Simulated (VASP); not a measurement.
# K (Im-3m) in VASP: a series of runs

K is run at these levels: PBE, BLYP; tasks: single point, relaxation of cell and atoms.

Everything below comes from runs of VASP 6.6.1. Logs are shortened: lines on timing, memory, paths and dates and some standing lists are left out, and cuts for length are marked.

### 1 The cell of the first run

The structure is cubic, space group Im-3m (No. 229). The conventional cell has a = 5.284 Å, b = 5.284 Å, c = 5.284 Å, α = 90.00°, β = 90.00°, γ = 90.00°.

### 2 Single point, PBE

File INCAR:

```
PREC = Accurate
ENCUT = 520
EDIFF = 1E-6
ISMEAR = 0
SIGMA = 0.1
LREAL = F
LASPH = T
NELM = 60
ALGO = Normal
ISIF = 2
LWAVE = F
LCHARG = F
GGA = PE
NBANDS = 10
```

File KPOINTS:

```
Automatic mesh
0
Gamma
  10 10 10
```

File POSCAR:

```
K
1.0
   -2.6419466334      2.6419466334      2.6419466334
    2.6419466334     -2.6419466334      2.6419466334
    2.6419466334      2.6419466334     -2.6419466334
K
1
Direct
    0.0000000000      0.0000000000      0.0000000000
```

Potentials or basis: VASP PAW PBE potentials, release 64 (K_sv).

Started as:

```sh
> cat potpaw_PBE.64/K_sv/POTCAR > POTCAR
> mpirun -np 1 vasp_std > vasp.out
```

OUTCAR:

```text
PREC = Accurate
   ENCUT = 520
   EDIFF = 1E-6
   ISMEAR = 0
   LREAL = F
   LASPH = T
   NELM = 60
   ISIF = 2
   GGA = PE

 ion  position               nearest neighbor table
   1  0.000  0.000  0.000-

  LATTYP: Found a body centered cubic cell.
 ALAT       =     5.2838932668

  Lattice vectors:

 A1 = (  -2.6419466334,   2.6419466334,   2.6419466334)
 A2 = (   2.6419466334,  -2.6419466334,   2.6419466334)
 A3 = (   2.6419466334,   2.6419466334,  -2.6419466334)

Analysis of symmetry for initial positions (statically):
=====================================================================
 Subroutine PRICEL returns:
 Original cell was already a primitive cell.

 Routine SETGRP: Setting up the symmetry group for a
 body centered cubic supercell.

 Subroutine GETGRP returns: Found 48 space group operations
 (whereof 48 operations were pure point group operations)
 out of a pool of 48 trial point group operations.

The static configuration has the point symmetry O_h .

Analysis of symmetry for dynamics (positions and initial velocities):
=====================================================================
 Subroutine PRICEL returns:
 Original cell was already a primitive cell.

 Routine SETGRP: Setting up the symmetry group for a
 body centered cubic supercell.

 Subroutine GETGRP returns: Found 48 space group operations
 (whereof 48 operations were pure point group operations)
 out of a pool of 48 trial point group operations.

The dynamic configuration has the point symmetry O_h .

 Subroutine INISYM returns: Found 48 space group operations
 (whereof 48 operations are pure point group operations),
 and found     1 'primitive' translations

----------------------------------------------------------------------------------------

                                     Primitive cell

  volume of cell :      73.7619

  direct lattice vectors                    reciprocal lattice vectors
    -2.641946633  2.641946633  2.641946633     0.000000000  0.189254391  0.189254391
     2.641946633 -2.641946633  2.641946633     0.189254391  0.000000000  0.189254391
     2.641946633  2.641946633 -2.641946633     0.189254391  0.189254391  0.000000000

  length of vectors
     4.575985800  4.575985800  4.575985800     0.267646126  0.267646126  0.267646126

  position of ions in fractional coordinates (direct lattice)
     0.000000000  0.000000000  0.000000000

  ion indices of the primitive-cell ions
   primitive index   ion index
                 1           1

----------------------------------------------------------------------------------------

 KPOINTS: Automatic mesh

Automatic generation of k-mesh.
 Grid dimensions read from file:
 generate k-points for:   10   10   10

 Generating k-lattice:

  Cartesian coordinates                     Fractional coordinates (reciprocal lattice)
     0.000000000  0.018925439  0.018925439     0.100000000  0.000000000  0.000000000
     0.018925439  0.000000000  0.018925439     0.000000000  0.100000000  0.000000000
     0.018925439  0.018925439  0.000000000     0.000000000  0.000000000  0.100000000

  Length of vectors
     0.026764613  0.026764613  0.026764613

  Shift w.r.t. Gamma in fractional coordinates (k-lattice)
     0.000000000  0.000000000  0.000000000

 Subroutine IBZKPT returns following result:
 ===========================================

 Found     47 irreducible k-points:

 Following reciprocal coordinates:
            Coordinates               Weight
  0.000000  0.000000  0.000000      1.000000
  0.100000  0.000000  0.000000     12.000000
  0.200000  0.000000  0.000000     12.000000
  0.300000  0.000000  0.000000     12.000000
  0.400000  0.000000  0.000000     12.000000
  0.500000  0.000000  0.000000      6.000000
[... 16 lines left out ...]
  0.300000  0.300000  0.100000      8.000000
 -0.300000  0.300000  0.100000     24.000000
 [... further k-points ...]
   k-points           NKPTS =     47   k-points in BZ     NKDIM =     47   number of bands    NBANDS=     10
   number of dos      NEDOS =    301   number of ions     NIONS =      1
   total plane-waves  NPLWV =  46656
   dimension x,y,z NGX =    36 NGY =   36 NGZ =   36
   dimension x,y,z NGXF=    72 NGYF=   72 NGZF=   72
   ions per type =               1
   NGX,Y,Z   is equivalent  to a cutoff of  13.08, 13.08, 13.08 a.u.
   NGXF,Y,Z  is equivalent  to a cutoff of  26.16, 26.16, 26.16 a.u.
 SYSTEM =  unknown system
   PREC   = accura    normal or accurate (medium, high low for compatibility)
   ISTART =      0    job   : 0-new  1-cont  2-samecut
   ICHARG =      2    charge: 1-file 2-atom 10-const
   ISPIN  =      1    spin polarized calculation?
   LNONCOLLINEAR =      F non collinear calculations
   LSORBIT =      F    spin-orbit coupling
   LASPH  =      T    aspherical Exc in radial PAW
   ENCUT  =  520.0 eV  38.22 Ry    6.18 a.u.   8.51  8.51  8.51*2*pi/ulx,y,z
   NELM   =     60;   NELMIN=  2; NELMDL= -5     # of ELM steps
   EDIFF  = 0.1E-05   stopping-criterion for ELM
   LREAL  =      F    real-space projection
[... 7 lines left out ...]
   TEBEG  =    0.0;   TEEND  =   0.0 temperature during run
   PSTRESS=    0.0 pullay stress
   NELECT =       9.0000    total number of electrons
   NUPDOWN=      -1.0000    fix difference up-down
   EMIN   =  10.00;   EMAX   =-10.00  energy-range for DOS
   EFERMI =   0.00;   METHOD = LEGACY
   ISMEAR =     0;   SIGMA  =   0.10  broadening in eV -4-tet -1-fermi 0-gaus
   EFERMI_NEDOS =   21; number of points for ismear=-14 and -15
   IALGO  =     38    algorithm
   IMIX   =      4    mixing-type and parameters
     AMIX     =   0.40;   BMIX     =  1.00
     AMIX_MAG =   1.60;   BMIX_MAG =  1.00
  volume/ion in A,a.u.               =      73.76       497.77
  Fermi-wavevector in a.u.,A,eV,Ry     =   0.811979  1.534418  8.970463  0.659310
  Thomas-Fermi vector in A             =   1.921438
   LORBIT       =      0    0 simple, 1 ext, 2 COOP (PROOUT), +10 PAW based schemes
   GGA     = PE    functional components
   LHFCALC =     F    Hartree Fock is set to
   AEXX    =    0.0000 exact exchange contribution
   IVDW    =     0    specifies the selected vdW correction
   LEPSILON=     F    determine dielectric tensor
   LRPA    =     F    only Hartree local field effects (RPA)
 non-spin polarized calculation
 Gauss-broadening in eV      SIGMA  =   0.10
  energy-cutoff  :      520.00
  volume of cell :       73.76
 maximum number of plane-waves:      2006
 NGX is ok and might be reduce to    36
   NGX = 17   NGY = 17   NGZ = 17

 number of electron       9.0000001 magnetization

 Free energy of the ion-electron system (eV)
  ---------------------------------------------------
  ext. energy  EPLUGINS =         0.00000000
  ---------------------------------------------------
  free energy    TOTEN  =        -1.04680838 eV

  energy without entropy =       -1.04151788  energy(sigma->0) =       -1.04416313

 E-fermi :  -0.1273     XC(G=0):  -5.6444

 val. band max:       -0.1351870133   @ k =   0.3000   0.2000   0.0000
 cond. band min:      -0.0403753183   @ k =  -0.4000   0.4000   0.2000
 fundamental gap:      0.0948116951
 Fermi energy:        -0.1272857602

 k-point     1 :       0.0000    0.0000    0.0000
  band No.  band energies     occupation
      1     -32.2599      2.00000
      2     -15.7097      2.00000
      3     -15.7097      2.00000
      4     -15.7097      2.00000
      5      -2.2785      2.00000
      6       4.1652      0.00000
      7       4.1652      0.00000
      8       4.1652      0.00000
      9       5.0728      0.00000
     10       5.0728      0.00000

 k-point     2 :       0.1000    0.0000    0.0000
  band No.  band energies     occupation
      1     -32.2595      2.00000
      2     -15.7161      2.00000
      3     -15.7118      2.00000
      4     -15.7096      2.00000
      5      -2.1545      2.00000
      6       3.9661      0.00000
      7       4.0067      0.00000
      8       4.2636      0.00000
      9       4.8786      0.00000
     10       5.0415      0.00000

 k-point     3 :       0.2000    0.0000    0.0000
  band No.  band energies     occupation
      1     -32.2585      2.00000
      2     -15.7330      2.00000
      3     -15.7175      2.00000
      4     -15.7096      2.00000
      5      -1.7906      2.00000
      6       3.2556      0.00000
      7       3.6676      0.00000
      8       4.5548      0.00000
      9       4.8475      0.00000
     10       5.0096      0.00000

 k-point     4 :       0.3000    0.0000    0.0000
  band No.  band energies     occupation
      1     -32.2572      2.00000
      2     -15.7536      2.00000
      3     -15.7245      2.00000
      4     -15.7096      2.00000
      5      -1.2102      2.00000
      6       2.3424      0.00000
      7       3.3382      0.00000
      8       4.9195      0.00000
      9       5.0264      0.00000
     10       5.0746      0.00000

 k-point     5 :       0.4000    0.0000    0.0000
  band No.  band energies     occupation
      1     -32.2562      2.00000
      2     -15.7701      2.00000
      3     -15.7301      2.00000
      4     -15.7096      2.00000
      5      -0.4533      2.00000
      6       1.3947      0.00000
      7       3.1156      0.00000
      8       4.8292      0.00000
      9       5.2914      0.00000
     10       5.6574      0.00000

 k-point     6 :       0.5000    0.0000    0.0000
  band No.  band energies     occupation
      1     -32.2558      2.00000
      2     -15.7764      2.00000
      3     -15.7322      2.00000
      4     -15.7096      2.00000
      5       0.3203      0.00000
      6       0.5605      0.00000
      7       3.0381      0.00000
      8       4.7329      0.00000
      9       5.5992      0.00000
     10       5.8008      0.00000

 k-point     7 :       0.1000    0.1000    0.0000
  band No.  band energies     occupation
      1     -32.2588      2.00000
      2     -15.7278      2.00000
      3     -15.7142      2.00000
      4     -15.7112      2.00000
      5      -1.9105      2.00000
      6       3.5627      0.00000
      7       3.6904      0.00000
      8       4.4443      0.00000
      9       4.7080      0.00000
     10       5.1481      0.00000

 k-point     8 :       0.2000    0.1000   -0.0000
  band No.  band energies     occupation
      1     -32.2576      2.00000
      2     -15.7454      2.00000
      3     -15.7209      2.00000
      4     -15.7118      2.00000
      5      -1.4378      2.00000
      6       2.8006      0.00000
      7       3.3105      0.00000
      8       4.7074      0.00000
      9       4.7787      0.00000
     10       5.2885      0.00000

 k-point     9 :       0.3000    0.1000    0.0000
  band No.  band energies     occupation
      1     -32.2565      2.00000
      2     -15.7625      2.00000
      3     -15.7286      2.00000
      4     -15.7120      2.00000
      5      -0.7670      2.00000
      6       1.9071      0.00000
      7       3.0305      0.00000
      8       4.7033      0.00000
      9       5.1790      0.00000
     10       5.4296      0.00000
[... 118 lines left out ...]
 k-point    19 :      -0.1000    0.1000    0.1000
  band No.  band energies     occupation
      1     -32.2591      2.00000
      2     -15.7179      2.00000
      3     -15.7140      2.00000
      4     -15.7140      2.00000
      5      -2.0318      2.00000
      6       3.9180      0.00000
      7       3.9180      0.00000
      8       4.3126      0.00000
      9       4.3654      0.00000
     10       5.2728      0.00000

 k-point    20 :       0.2000    0.2000    0.1000
  band No.  band energies     occupation
      1     -32.2562      2.00000
      2     -15.7628      2.00000
      3     -15.7298      2.00000
      4     -15.7198      2.00000
      5      -0.3363      1.99688
      6       1.9566      0.00000
      7       2.2661      0.00000
      8       4.2802      0.00000
      9       5.3084      0.00000
     10       5.5486      0.00000

 k-point    21 :       0.3000    0.2000    0.1000
  band No.  band energies     occupation
      1     -32.2557      2.00000
      2     -15.7623      2.00000
      3     -15.7393      2.00000
      4     -15.7213      2.00000
      5       0.4499      0.00000
      6       1.2758      0.00000
      7       2.0319      0.00000
      8       3.8840      0.00000
      9       5.4418      0.00000
     10       5.6213      0.00000

 k-point    22 :      -0.2000    0.2000    0.1000
  band No.  band energies     occupation
      1     -32.2581      2.00000
      2     -15.7329      2.00000
      3     -15.7198      2.00000
      4     -15.7149      2.00000
      5      -1.6714      2.00000
      6       3.2940      0.00000
      7       3.6416      0.00000
      8       4.1829      0.00000
      9       4.5742      0.00000
     10       5.4226      0.00000

 k-point    23 :       0.3000    0.3000    0.1000
  band No.  band energies     occupation
      1     -32.2556      2.00000
      2     -15.7514      2.00000
      3     -15.7514      2.00000
      4     -15.7234      2.00000
      5       1.1206      0.00000
      6       1.1206      0.00000
      7       1.4861      0.00000
      8       3.6451      0.00000
      9       5.5380      0.00000
     10       5.5380      0.00000

 k-point    24 :      -0.3000    0.3000    0.1000
  band No.  band energies     occupation
      1     -32.2569      2.00000
      2     -15.7527      2.00000
      3     -15.7268      2.00000
      4     -15.7146      2.00000
      5      -1.0966      2.00000
      6       2.3934      0.00000
      7       3.3462      0.00000
      8       4.2292      0.00000
      9       5.0320      0.00000
     10       5.4475      0.00000

 [... further k-points ...]
[... 5 lines left out ...]
  --------------------------------------------------------------------------------------
  -------------------------------------------------------------------------------------
  Total       -0.0033514     -0.0033514     -0.0033514      0.0000000     -0.0000000      0.0000000
  in kB       -0.0727965     -0.0727965     -0.0727965      0.0000000     -0.0000000      0.0000000
  external PRESSURE =      -0.0727965 kB  Pullay stress =       0.0000000 kB

 VOLUME and BASIS-vectors are now :
 -----------------------------------------------------------------------------
  energy-cutoff  :      520.00
  volume of cell :       73.76
      direct lattice vectors                 reciprocal lattice vectors
    -2.641946633  2.641946633  2.641946633     0.000000000  0.189254391  0.189254391
     2.641946633 -2.641946633  2.641946633     0.189254391  0.000000000  0.189254391
     2.641946633  2.641946633 -2.641946633     0.189254391  0.189254391  0.000000000

 POSITION                                       TOTAL-FORCE (eV/Angst)
 -----------------------------------------------------------------------------------
      0.00000      0.00000      0.00000         0.000000     -0.000000     -0.000000
 -----------------------------------------------------------------------------------
    total drift:                               -0.000000      0.000000      0.000000

  FREE ENERGIE OF THE ION-ELECTRON SYSTEM (eV)
  ---------------------------------------------------
  free  energy   TOTEN  =        -1.0468083816 eV

  energy  without entropy=       -1.0415178764  energy(sigma->0) =       -1.04416313
```

It took 28 s on 1 thread of Intel Xeon Platinum 8259CL at 2.50GHz (Skylake/Cascade Lake), shared host; peak memory 0.21 GiB.

Results:

* Free energy: -1.0468 eV
* Pressure: 0.0 GPa
* Band gap on the k mesh: zero (an odd number of electrons rules out a gap without spin polarisation)

### 3 Single point, BLYP

This run uses another cell than the first one, of 75.88 Å³/atom.

File INCAR:

```
PREC = Accurate ; ENCUT = 520
EDIFF = 1E-6 ; ISMEAR = 0
SIGMA = 0.1 ; LREAL = F
LASPH = T ; NELM = 100
ALGO = Normal ; ISIF = 2
LWAVE = F ; LCHARG = T
GGA = B5 ; ALDAX = 1.0
AGGAX = 1.0 ; AGGAC = 1.0
ALDAC = 0.0 ; LELF = T
LVHAR = T ; NBANDS = 10
```

File KPOINTS:

```
regular mesh
0
Gamma
  10 10 10
```

File POSCAR:

```
K
1.0
   -2.6670000000      2.6670000000      2.6670000000
    2.6670000000     -2.6670000000      2.6670000000
    2.6670000000      2.6670000000     -2.6670000000
K
1
Direct
    0.0000000000      0.0000000000      0.0000000000
```

Potentials or basis: VASP PAW PBE potentials, release 64 (K_sv).

Started as:

```sh
> cat potpaw_PBE.64/K_sv/POTCAR > POTCAR
> mpirun -np 1 vasp_std > vasp.out
```

It took 40 s on 1 thread of Intel Xeon Platinum 8259CL at 2.50GHz (Skylake/Cascade Lake), shared host; peak memory 0.21 GiB.

It converged, with:

```
Free energy            : -0.7027 eV
Pressure               : 0.0 GPa
Band gap on the k mesh : zero (an odd number of electrons rules out a gap without spin polarisation)
```

Levels at points of the mesh, in eV from the Fermi level:
```csv
k point,band 3,band 4,band 5,band 6,band 7,band 8
"(0.00, 0.00, 0.00)",-15.82,-15.82,-2.12,4.01,4.01,4.01
"(0.50, 0.00, 0.00)",-15.84,-15.82,0.38,0.75,3.00,4.52
"(0.50, 0.50, 0.50)",-15.86,-15.86,1.67,1.67,3.39,3.39
```

Caveat: the PAW data sets were made with another functional, which shifts forces and pressure a little.

(Continued in part 2 of 2.)
